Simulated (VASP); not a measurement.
# BaSr3O4 (P1) in VASP: a series of runs

Runs on BaSr3O4. Level: PBEsol. Tasks: single point.

Everything below comes from runs of VASP 6.6.1. Logs are shortened: lines on timing, memory, paths and dates and some standing lists are left out, and cuts for length are marked.

## Step 1: The cell of the first run

The typed cell holds 16 atoms: a = 7.601 Å, b = 7.601 Å, c = 7.601 Å, α = 60.00°, β = 60.00°, γ = 60.00°.

## Step 2: Single point, PBEsol

INCAR

```
PREC = Accurate
ENCUT = 520
EDIFF = 1E-6
ISMEAR = -1
SIGMA = 0.1034
LREAL = Auto
LASPH = True
NELM = 80
ALGO = Normal
ISIF = 2
LWAVE = False
LCHARG = False
GGA = PS
NBANDS = 78
```

KPOINTS

```
Automatic mesh
0
Gamma
  2 2 2
  0.5 0.5 0.5
```

POSCAR

```
BaSr3O4
1.0
   -5.3746960000      5.3746960000      0.0000000000
    0.0000000000      5.3746960000     -5.3746960000
   -5.3746960000      0.0000000000     -5.3746960000
Ba Sr O
2 6 8
Direct
    0.7911618629      0.7537003953      0.7214568973
    0.2467327454      0.2642369913      0.2447743091
    0.2228139043      0.7253974922      0.2621424542
    0.7514527333      0.2381373756      0.7543628514
    0.7302680003      0.7600095894      0.2522640350
    0.2653245877      0.2463026746      0.7451022346
    0.7491155779      0.2992082715      0.2346502016
    0.2079028284      0.7899374216      0.7710027693
   -0.0061736515      0.5390078806      0.0229645546
    0.4812672196      0.0704259366      0.4754521930
    0.5163090154      0.5092174516     -0.0106430206
   -0.0065811164      0.0136032810      0.5383667281
    0.4718652925      0.0583170657     -0.0283019728
   -0.0200721120      0.5365560210      0.4633846268
    0.4753584203      0.5809885806      0.4708776087
   -0.0098122759      0.0337267447     -0.0204686926
```

Potentials or basis: VASP PAW PBE potentials, release 64 (Ba_sv, Sr_sv, O).

Started as:

```console
> cat potpaw_PBE.64/Ba_sv/POTCAR potpaw_PBE.64/Sr_sv/POTCAR potpaw_PBE.64/O/POTCAR > POTCAR
> mpirun -np 1 vasp_std > vasp.out
```

OUTCAR:

```text
PREC = Accurate
   ENCUT = 520
   EDIFF = 1E-6
   ISMEAR = -1
   LREAL = Auto
   LASPH = True
   NELM = 80
   ISIF = 2
   GGA = PS

 ion  position               nearest neighbor table
   1  0.791  0.754  0.721-  12 2.52  14 2.59   9 2.75  11 2.79  13 3.01  10 3.01   3 3.40   8 3.52
                             4 3.67   7 3.69   6 3.74   5 3.79   5 3.85   6 3.88   7 3.94   4 3.95
   2  0.247  0.264  0.245-  10 2.52   9 2.57  13 2.59  14 2.65  12 2.73  11 2.77   3 3.48   7 3.69
                             5 3.76   4 3.79   6 3.80   6 3.81   8 3.81   8 3.81   4 3.82   5 3.85
   3  0.223  0.725  0.262-  14 2.33  15 2.57  11 2.66  16 2.80  12 3.06  13 3.14   1 3.40   2 3.48
                             8 3.57   5 3.66   7 3.66   6 3.67   5 3.96   6 3.96   7 4.02   8 4.08
   4  0.751  0.238  0.754-  12 2.37  13 2.50  16 2.50  11 2.73  14 2.85  15 3.05   8 3.44   1 3.67
                             6 3.70   5 3.71   7 3.75   2 3.79   2 3.82   5 3.89   7 3.89   6 3.90
   5  0.730  0.760  0.252-  15 2.35   9 2.44  14 2.48  16 2.87  10 2.89  13 2.91   7 3.50   8 3.65
                             3 3.66   4 3.71   2 3.76   1 3.79   1 3.85   2 3.85   4 3.89   3 3.96
   6  0.265  0.246  0.745-  13 2.34  10 2.42  16 2.63  15 2.97  14 3.05   9 3.07   8 3.61   3 3.67
                             4 3.70   1 3.74   7 3.79   2 3.80   2 3.81   7 3.84   1 3.88   4 3.90
   7  0.749  0.299  0.235-  11 2.58   9 2.61  10 2.67  15 2.79  16 2.80  12 2.96   5 3.50   3 3.66
                             1 3.69   2 3.69   4 3.75   6 3.79   6 3.84   4 3.89   2 3.92   1 3.94
   8  0.208  0.790  0.771-  12 2.40  16 2.44   9 2.51  15 2.76  11 2.85  10 2.98   4 3.44   1 3.52
                             3 3.57   6 3.61   5 3.65   2 3.81   2 3.81   5 3.96   6 4.03   3 4.08
   9  0.994  0.539  0.023-   5 2.44   8 2.51   2 2.57   7 2.61   1 2.75   6 3.07
  10  0.481  0.070  0.475-   6 2.42   2 2.52   7 2.67   5 2.89   8 2.98   1 3.01
  11  0.516  0.509  0.989-   7 2.58   3 2.66   4 2.73   2 2.77   1 2.79   8 2.85
  12  0.993  0.014  0.538-   4 2.37   8 2.40   1 2.52   2 2.73   7 2.96   3 3.06
  13  0.472  0.058  0.972-   6 2.34   4 2.50   2 2.59   5 2.91   1 3.01   3 3.14
  14  0.980  0.537  0.463-   3 2.33   5 2.48   1 2.59   2 2.65   4 2.85   6 3.05
  15  0.475  0.581  0.471-   5 2.35   3 2.57   8 2.76   7 2.79   6 2.97   4 3.05
  16  0.990  0.034  0.980-   8 2.44   4 2.50   6 2.63   7 2.80   3 2.80   5 2.87

  LATTYP: Found a face centered cubic cell.
 ALAT       =    10.7493920000

  Lattice vectors:

 A1 = (  -5.3746960000,   5.3746960000,   0.0000000000)
 A2 = (   0.0000000000,   5.3746960000,  -5.3746960000)
 A3 = (  -5.3746960000,   0.0000000000,  -5.3746960000)

Analysis of symmetry for initial positions (statically):
=====================================================================
 Subroutine PRICEL returns:
 Original cell was already a primitive cell.

 Routine SETGRP: Setting up the symmetry group for a
 face centered cubic supercell.

 Subroutine GETGRP returns: Found  1 space group operations
 (whereof  1 operations were pure point group operations)
 out of a pool of 48 trial point group operations.

The static configuration has the point symmetry C_1 .

Analysis of symmetry for dynamics (positions and initial velocities):
=====================================================================
 Subroutine PRICEL returns:
 Original cell was already a primitive cell.

 Routine SETGRP: Setting up the symmetry group for a
 face centered cubic supercell.

 Subroutine GETGRP returns: Found  1 space group operations
 (whereof  1 operations were pure point group operations)
 out of a pool of 48 trial point group operations.

The dynamic configuration has the point symmetry C_1 .

 Subroutine INISYM returns: Found  1 space group operations
 (whereof  1 operations are pure point group operations),
 and found     1 'primitive' translations

----------------------------------------------------------------------------------------

                                     Primitive cell

  volume of cell :     310.5215

  direct lattice vectors                    reciprocal lattice vectors
    -5.374696000  5.374696000  0.000000000    -0.093028517  0.093028517  0.093028517
     0.000000000  5.374696000 -5.374696000     0.093028517  0.093028517 -0.093028517
    -5.374696000  0.000000000 -5.374696000    -0.093028517 -0.093028517 -0.093028517

  length of vectors
[... 40 lines left out ...]

 KPOINTS: Automatic mesh

Automatic generation of k-mesh.
 Grid dimensions read from file:
 generate k-points for:    2    2    2

 Generating k-lattice:

  Cartesian coordinates                     Fractional coordinates (reciprocal lattice)
    -0.046514259  0.046514259  0.046514259     0.500000000  0.000000000  0.000000000
     0.046514259  0.046514259 -0.046514259     0.000000000  0.500000000  0.000000000
    -0.046514259 -0.046514259 -0.046514259     0.000000000  0.000000000  0.500000000

  Length of vectors
     0.080565059  0.080565059  0.080565059

  Shift w.r.t. Gamma in fractional coordinates (k-lattice)
     0.500000000  0.500000000  0.500000000

 Subroutine IBZKPT returns following result:
 ===========================================

 Found     16 irreducible k-points:

 Following reciprocal coordinates:
            Coordinates               Weight
  0.250000  0.250000  0.250000      2.000000
  0.250000  0.000000  0.000000      2.000000
  0.000000  0.000000 -0.250000      2.000000
  0.000000  0.250000  0.000000      2.000000
 -0.250000  0.250000  0.250000      2.000000
  0.250000 -0.250000  0.250000      2.000000
[... 8 lines left out ...]
  0.000000  0.250000  0.500000      2.000000
  0.500000  0.250000  0.000000      2.000000
   k-points           NKPTS =     16   k-points in BZ     NKDIM =     16   number of bands    NBANDS=     78
   number of dos      NEDOS =    301   number of ions     NIONS =     16
   total plane-waves  NPLWV = 216000
   dimension x,y,z NGX =    60 NGY =   60 NGZ =   60
   dimension x,y,z NGXF=   120 NGYF=  120 NGZF=  120
   ions per type =               2   6   8
   NGX,Y,Z   is equivalent  to a cutoff of  13.12, 13.12, 13.12 a.u.
   NGXF,Y,Z  is equivalent  to a cutoff of  26.25, 26.25, 26.25 a.u.
 SYSTEM =  unknown system
   PREC   = accura    normal or accurate (medium, high low for compatibility)
   ISTART =      0    job   : 0-new  1-cont  2-samecut
   ICHARG =      2    charge: 1-file 2-atom 10-const
   ISPIN  =      1    spin polarized calculation?
   LNONCOLLINEAR =      F non collinear calculations
   LSORBIT =      F    spin-orbit coupling
   LASPH  =      T    aspherical Exc in radial PAW
   ENCUT  =  520.0 eV  38.22 Ry    6.18 a.u.  14.13 14.13 14.13*2*pi/ulx,y,z
   NELM   =     80;   NELMIN=  2; NELMDL= -5     # of ELM steps
   EDIFF  = 0.1E-05   stopping-criterion for ELM
   LREAL  =      T    real-space projection
   EDIFFG = 0.1E-04   stopping-criterion for IOM
   NSW    =      0    number of steps for IOM
   IBRION =     -1    ionic relax: 0-MD 1-quasi-New 2-CG
   NFREE  =      0    steps in history (QN), initial steepest desc. (CG)
   ISIF   =      2    stress and relaxation
   ISYM   =      2    0-nonsym 1-usesym 2-fastsym
   POTIM  = 0.5000    time-step for ionic-motion
   TEBEG  =    0.0;   TEEND  =   0.0 temperature during run
   PSTRESS=    0.0 pullay stress
   NELECT =     128.0000    total number of electrons
   NUPDOWN=      -1.0000    fix difference up-down
   EMIN   =  10.00;   EMAX   =-10.00  energy-range for DOS
   EFERMI =   0.00;   METHOD = LEGACY
   ISMEAR =    -1;   SIGMA  =   0.10  broadening in eV -4-tet -1-fermi 0-gaus
   EFERMI_NEDOS =   21; number of points for ismear=-14 and -15
   IALGO  =     38    algorithm
   IMIX   =      4    mixing-type and parameters
     AMIX     =   0.40;   BMIX     =  1.00
     AMIX_MAG =   1.60;   BMIX_MAG =  1.00
  volume/ion in A,a.u.               =      19.41       130.97
  Fermi-wavevector in a.u.,A,eV,Ry     =   1.218375  2.302395 20.196994  1.484437
  Thomas-Fermi vector in A             =   2.353663
   LORBIT       =      0    0 simple, 1 ext, 2 COOP (PROOUT), +10 PAW based schemes
   GGA     = PS    functional components
   LHFCALC =     F    Hartree Fock is set to
   AEXX    =    0.0000 exact exchange contribution
   IVDW    =     0    specifies the selected vdW correction
   LEPSILON=     F    determine dielectric tensor
   LRPA    =     F    only Hartree local field effects (RPA)
 non-spin polarized calculation
  energy-cutoff  :      520.00
  volume of cell :      310.52
 maximum number of plane-waves:      8373
 NGX is ok and might be reduce to    60
   NGX = 29   NGY = 29   NGZ = 29

 number of electron     128.0000002 magnetization

 Free energy of the ion-electron system (eV)
  ---------------------------------------------------
  ext. energy  EPLUGINS =         0.00000000
  ---------------------------------------------------
  free energy    TOTEN  =       -97.97325345 eV

  energy without entropy =      -97.97325270  energy(sigma->0) =      -97.97325308

 E-fermi :   2.9780     XC(G=0):  -9.7744

 val. band max:        1.3299264329   @ k =   0.2500   0.0000   0.0000
 cond. band min:       4.4619955638   @ k =   0.2500   0.2500   0.2500
 fundamental gap:      3.1320691309
 Fermi energy:         2.9779767450

 k-point     1 :       0.2500    0.2500    0.2500
  band No.  band energies     occupation
      1     -31.9363      2.00000
      2     -31.8339      2.00000
      3     -31.5278      2.00000
      4     -31.3101      2.00000
      5     -31.2348      2.00000
      6     -31.1658      2.00000
[... 1253 lines left out ...]
     75       7.0057      0.00000
     76       7.2759      0.00000
 [bands above 76 left out]

------------------------ aborting loop because EDIFF is reached ----------------------------------------

  FORCE on cell =-STRESS in cart. coord.  units (eV):
  Direction    XX          YY          ZZ          XY          YZ          ZX
  --------------------------------------------------------------------------------------
  -------------------------------------------------------------------------------------
  Total       -3.8343764     -4.6068742     -3.3656636      0.4424160     -0.1344327      0.1875595
  in kB      -19.7839777    -23.7697834    -17.3655912      2.2827046     -0.6936233      0.9677384
  external PRESSURE =     -20.3064508 kB  Pullay stress =       0.0000000 kB

 VOLUME and BASIS-vectors are now :
 -----------------------------------------------------------------------------
  energy-cutoff  :      520.00
  volume of cell :      310.52
      direct lattice vectors                 reciprocal lattice vectors
    -5.374696000  5.374696000  0.000000000    -0.093028517  0.093028517  0.093028517
     0.000000000  5.374696000 -5.374696000     0.093028517  0.093028517 -0.093028517
    -5.374696000  0.000000000 -5.374696000    -0.093028517 -0.093028517 -0.093028517

 POSITION                                       TOTAL-FORCE (eV/Angst)
 -----------------------------------------------------------------------------------
     -8.12987      8.30316     -7.92852         0.767057     -1.468037     -0.767808
     -2.64170      2.74631     -2.73578        -0.243732     -0.206857      0.610568
     -2.60649      5.09635     -5.30773        -0.173099      1.966232      0.109397
     -8.09330      5.31875     -5.33439         0.397355      0.461456     -1.456353
     -5.28081      8.00979     -5.44066         0.267866      0.326989     -0.836510
     -5.43074      2.74984     -5.32850         0.031955     -0.069803     -0.078208
[... 8 lines left out ...]
     -5.08573      5.67754     -5.65346         0.012162     -1.088237      0.677960
    -10.58664      5.50323     -5.44595        -0.410431      0.147082     -0.350099
 -----------------------------------------------------------------------------------
    total drift:                               -0.002749     -0.001086     -0.000283

  FREE ENERGIE OF THE ION-ELECTRON SYSTEM (eV)
  ---------------------------------------------------
  free  energy   TOTEN  =       -97.9732534468 eV

  energy  without entropy=      -97.9732527033  energy(sigma->0) =      -97.97325308
```

It took 30 min on 1 thread of Intel Xeon 8259CL, shared host; peak memory 0.64 GiB.

Results:

| Quantity | Value |
| --- | --- |
| Free energy | -97.9733 eV |
| Pressure | -2.0 GPa |
| Largest force | 1.977 eV/Å |
| Band gap on the k mesh | 3.13 eV (least direct gap 3.17 eV) |

Forces on the atoms (eV/Å):
```
Ba   0.767 -1.468 -0.768
Ba  -0.244 -0.207  0.611
Sr  -0.173  1.966  0.109
Sr   0.397  0.461 -1.456
Sr   0.268  0.327 -0.837
Sr   0.032 -0.070 -0.078
Sr   0.447 -0.793  0.453
Sr  -0.831  0.611  1.319
O    1.170 -0.271  0.326
O   -1.220  0.250 -0.092
O   -0.190  0.092 -0.682
O    0.707  0.097  0.380
O   -0.410  0.144  0.809
O   -0.321 -0.200 -0.421
O    0.012 -1.088  0.678
O   -0.410  0.147 -0.350
```

Caveat: the atoms stand as in a frame of molecular dynamics; the PAW data sets were made with another functional, which shifts forces and pressure a little; spin-orbit coupling is left out, which moves the levels of the heavy elements; a shifted mesh leaves out Γ, where band edges can lie. A k mesh can miss the band edges.

## Step 3: Single point, PBEsol

INCAR

```
SYSTEM = BaSr3O4
PREC = Accurate
ENCUT = 520
EDIFF = 1E-7
ISMEAR = -1
SIGMA = 0.1034
LREAL = Auto
LASPH = .TRUE.
NELM = 80
ALGO = Normal
ISIF = 2
LWAVE = .FALSE.
LCHARG = .TRUE.
GGA = PS
LELF = .TRUE.
LVHAR = .TRUE.
NBANDS = 78
```

KPOINTS is that of step 2.

POSCAR

```
BaSr3O4
1.0
   -5.3758660000      5.3758660000      0.0000000000
    0.0000000000      5.3758660000     -5.3758660000
   -5.3758660000      0.0000000000     -5.3758660000
Ba Sr O
2 6 8
Direct
    0.7758713666      0.7520182795      0.7236178320
    0.2558622183      0.2505547943      0.2453945095
    0.2212953225      0.7434770510      0.2618564153
    0.7445865466      0.2789253862      0.7414073379
    0.7326392622      0.7632334028      0.2239917252
    0.2748441832      0.2415314109      0.7475568587
    0.7692326222      0.2605184913      0.2321141375
    0.2059221714      0.7891550868      0.7798957414
    0.0133921679      0.5080449364     -0.0242795300
    0.5285033146      0.0077241509      0.5491677062
    0.4408483210      0.5416871440     -0.0018993219
   -0.0023785935      0.0358033478      0.5144979432
    0.5016399218      0.0215909400     -0.0559457769
   -0.0337897187      0.5463246294      0.4279048250
    0.4674370604      0.5695233103      0.4789375330
    0.0106865573      0.0271252111      0.0225012119
```

Potentials or basis: VASP PAW PBE potentials, release 64 (Ba_sv, Sr_sv, O).

Started as:

```console
> cat potpaw_PBE.64/Ba_sv/POTCAR potpaw_PBE.64/Sr_sv/POTCAR potpaw_PBE.64/O/POTCAR > POTCAR
> mpirun -np 1 vasp_std > vasp.out
```

Wall time 37 min (1 thread of Intel Xeon 8259CL, shared host); peak memory 0.64 GiB.

Results (log left out):

```yaml
Free_energy: -97.4573 eV
Pressure: -2.6 GPa
Largest_force: 3.070 eV/Å
Band_gap_on_the_k_mesh: 2.98 eV
```

Forces on the atoms (eV/Å):
```
Ba  -0.420 -0.476 -0.206
Ba   0.250  0.106  0.149
Sr  -0.234  0.812  0.309
Sr   1.003  0.003  0.173
Sr  -0.250 -0.560 -0.238
Sr   0.001  0.295 -0.628
Sr  -0.335 -0.201 -0.654
Sr  -0.486  0.281  1.300
O   -0.447 -0.357 -0.673
O    2.981  0.306  0.667
O   -0.926  0.460  0.414
O    0.342 -0.467 -0.265
O   -1.451  0.521 -0.933
O   -0.861 -0.339 -0.187
O   -0.357 -0.092  0.435
O    1.190 -0.292  0.337
```

Stress tensor (GPa, compression positive):
```
-0.64  0.10 -0.03
 0.10 -3.98  0.03
-0.03  0.03 -3.14
```

Levels at points of the mesh, in eV from the valence-band top:
```tsv
k point	band 61	band 62	band 63	band 64	band 65	band 66	band 67	band 68
(0.25, 0.25, 0.25)	-0.53	-0.33	-0.26	-0.01	3.03	3.09	3.29	3.43
```

Caveat: the atoms stand as in a frame of molecular dynamics; the PAW data sets were made with another functional, which shifts forces and pressure a little; spin-orbit coupling is left out, which moves the levels of the heavy elements; a shifted mesh leaves out Γ, where band edges can lie. A k mesh can miss the band edges.

## Step 4: Single point, PBEsol

INCAR

```
SYSTEM = BaSr3O4
ALGO = Normal
EDIFF = 1E-6
ENCUT = 520
GGA = PS
ISIF = 2
ISMEAR = -1
LASPH = .True.
LCHARG = .False.
LREAL = Auto
LWAVE = .False.
NBANDS = 78
NELM = 80
PREC = Accurate
SIGMA = 0.1034
```

KPOINTS is that of step 3.

POSCAR

```
BaSr3O4
1.0
   -5.3849190000      5.3849190000      0.0000000000
    0.0000000000      5.3849190000     -5.3849190000
   -5.3849190000      0.0000000000     -5.3849190000
Ba Sr O
2 6 8
Direct
    0.7604310297      0.7462978552      0.7331685955
    0.2373062622      0.2622616979      0.2479699323
    0.2666251804      0.7468396461      0.2126516666
    0.7491711574      0.2574449124      0.7627787902
    0.7191712633      0.7659961088      0.2932370942
    0.2432009655      0.2406300819      0.7690640286
    0.7312789663      0.3006429623      0.2330148327
    0.2315267881      0.7799903768      0.7557333731
   -0.0687656583      0.5550206976      0.0305754831
    0.4954869330      0.0281463844      0.4613733280
    0.5374650018      0.4833551814     -0.0256996438
   -0.0681287871      0.0491361151      0.5003295314
    0.4792053511     -0.0296379574      0.0108077763
    0.0092760912      0.5295808535      0.4742866142
    0.5096966175      0.4591491534      0.5385471908
    0.0360091767      0.0092958687     -0.0279708014
```

Started as:

```console
> cat potpaw_PBE.64/Ba_sv/POTCAR potpaw_PBE.64/Sr_sv/POTCAR potpaw_PBE.64/O/POTCAR > POTCAR
> mpirun -np 1 vasp_std > vasp.out
```

Run time: 32 min. Hardware: 1 thread of Intel Xeon 8259CL, shared host; peak memory 0.64 GiB.

The run converged. Its results:

* Free energy: -97.5945 eV
* Pressure: -2.7 GPa
* Largest force: 1.802 eV/Å
* Band gap on the k mesh: 2.96 eV (least direct gap 2.96 eV)

Forces on the atoms (eV/Å):
```
Ba   0.027  1.026 -1.036
Ba   0.543 -0.367  0.052
Sr  -0.176 -0.437 -0.771
Sr   0.771 -0.507  1.196
Sr   0.382  0.005  1.761
Sr  -0.066  1.470  0.396
Sr  -1.448 -0.716 -0.369
Sr   0.267 -0.635  0.694
O   -0.611  0.588  0.749
O   -0.290 -0.744 -0.818
O    0.718 -0.599 -1.153
O   -1.023  0.890  0.449
O    0.185  0.429 -0.812
O   -0.186 -0.375  0.394
O    0.786  0.474 -0.755
O    0.122 -0.503  0.023
```

Stress tensor (GPa, compression positive):
```
-3.27  0.00 -0.16
 0.00 -3.19 -0.33
-0.16 -0.33 -1.78
```

Levels at points of the mesh, in eV from the valence-band top:
```
           k point  band 61  band 62  band 63  band 64  band 65  band 66  band 67  band 68
(0.25, 0.25, 0.25)    -0.18    -0.13    -0.11    -0.01     2.96     3.13     3.25     3.42
```

Caveat: the atoms stand as in a frame of molecular dynamics; the PAW data sets were made with another functional, which shifts forces and pressure a little; spin-orbit coupling is left out, which moves the levels of the heavy elements; a shifted mesh leaves out Γ, where band edges can lie.

## Step 5: The runs side by side

```tsv
cell	gap on the mesh (eV)	pressure (GPa)	largest force (eV/Å)
a = 7.601 Å, angles 60.0°, 16 atoms, atomic positions A	3.13	-2.0	1.98
a = 7.603 Å, angles 60.0°, 16 atoms, atomic positions B	2.98	-2.6	3.07
a = 7.615 Å, angles 60.0°, 16 atoms, atomic positions C	2.96	-2.7	1.80
```

Alike in all rows: task single point; level PBEsol; potentials or basis VASP PAW PBE potentials, release 64 (Ba_sv, Sr_sv, O); no spin polarisation; k mesh 2 × 2 × 2, shifted; cutoff (eV) 520; smearing fermi-dirac 0.1034 eV.

Caveats: the atoms stand as in a frame of molecular dynamics; the PAW data sets were made with another functional, which shifts forces and pressure a little; spin-orbit coupling is left out, which moves the levels of the heavy elements; a shifted mesh leaves out Γ, where band edges can lie.

Absolute energies hang on the potentials; compare differences alone.
